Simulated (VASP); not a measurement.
A run of VASP 6.6.1:

INCAR

```
SYSTEM = K4Cu3F12
PREC = Accurate
ENCUT = 520
EDIFF = 1E-6
ISMEAR = -1
SIGMA = 0.05
LREAL = Auto
LASPH = .True.
NELM = 100
ALGO = Fast
ISIF = 2
LWAVE = .False.
LCHARG = .False.
GGA = PE
NBANDS = 92
```

KPOINTS

```
Automatic mesh
0
Gamma
  2 2 2
  0 0 0
```

POSCAR

```
K4Cu3F12
1.0
    5.9190040000      0.0000000000      0.0000000000
    0.0000000000      5.9190040000      0.0000000000
    0.0000000000      0.0000000000      7.9313280000
K Cu F
4 3 12
Direct
   -0.0078729462     -0.0192599971      0.2475121442
    0.0115053141     -0.0033113679      0.7533542933
    0.4885957164      0.4823108753      0.7506309158
    0.4782730338      0.5032772406      0.2631085236
   -0.0502787293      0.5050342929      0.0012608229
    0.4894742426     -0.0014191577      0.0038076852
   -0.0083628935      0.5155766071      0.4916957160
   -0.0169792080      0.4774451918      0.2420527811
    0.4805876124     -0.0154248924      0.2369464483
    0.1980400757      0.6881394235      0.0054845796
    0.2629158554      0.2160667572     -0.0005925868
    0.1678491854      0.7551777292      0.4966759665
    0.2321843337      0.3414763700      0.5223463208
    0.4723429820     -0.0379624680      0.7706906082
   -0.0323872057      0.4923125580      0.7832862290
    0.8049834060      0.2577291720      0.5180595229
    0.7607867810      0.7002529480      0.4993363028
    0.7196312082      0.2697751176      0.0165419965
    0.7000840006      0.7363063110     -0.0008195349
```

Potentials or basis: VASP PAW PBE potentials, release 64 (K_sv, Cu, F).

Command:

```sh
$ cat potpaw_PBE.64/K_sv/POTCAR potpaw_PBE.64/Cu/POTCAR potpaw_PBE.64/F/POTCAR > POTCAR
$ mpirun -np 1 vasp_std > vasp.out
```

Hardware: 1 thread of Intel(R) Xeon(R) Platinum 8559C (Emerald Rapids), with other jobs on the host.

Problem. How long does it take, and how much memory?

Solution. It took 10 min on 1 thread of Intel(R) Xeon(R) Platinum 8559C (Emerald Rapids) (shared host), peak memory 0.41 GiB. Counts: scf iterations 50, k points 8.
